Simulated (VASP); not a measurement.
CdAg under changes of volume

One of the cells (19.287 Å³/atom); the others are scaled copies at fixed shape and fractional positions:

```xyz
2
Lattice="1.5207 0.8780 4.8151 -1.5207 0.8780 4.8151 0.0000 -1.7560 4.8151" Properties=species:S:1:pos:R:3 pbc="T T T"
Cd    0.0000    0.0000    7.2226
Ag    0.0000    0.0000    0.0000
```

The cell comes from a database or a generator and needn't be the stable form of this composition.

* Program: VASP 6.6.1
* Functional: PBE
* Potentials or basis: VASP PAW PBE potentials, release 64 (Cd, Ag)
* Cutoff: 520 eV
* k mesh: 10 × 10 × 10
* Occupations: fermi-dirac, width 0.05 eV
* Spin: no spin polarisation

```csv
volume (Å³/atom),energy over the lowest point (meV/atom),pressure (GPa)
17.774,47.44,9.2
18.152,28.61,6.8
18.530,15.05,4.7
19.287,?,?
19.665,0.00,-0.2
20.043,1.87,-1.4
```

Problem. What does the run at 19.287 Å³/atom give?

Solution. Energy over the lowest point 1.27 meV/atom; pressure 1.2 GPa.

Worked out: A Birch-Murnaghan fit of order 3 (a polynomial in V^(-2/3)) to the other rows has its minimum at 19.62 Å³/atom with B0 = V·E''(V) = 70 GPa and B' = 5.8 at fixed shape and positions, which overstates the stiffness. It gives 1.27 meV/atom at 19.287 Å³/atom, against the run's 1.27, and -dE/dV = 1.3 GPa, against 1.2.

Energies are extrapolated to zero smearing.

Run times: 6 timed runs behind this (PBE equation of state; inputs of 2 atoms) needed 68 to 89 s of wall time each (median 81 s), on one MPI rank of Intel Xeon Platinum 8559C (Emerald Rapids). Launch command: `mpirun -np 1 vasp_std > vasp.out`. The hosts were shared with other jobs.
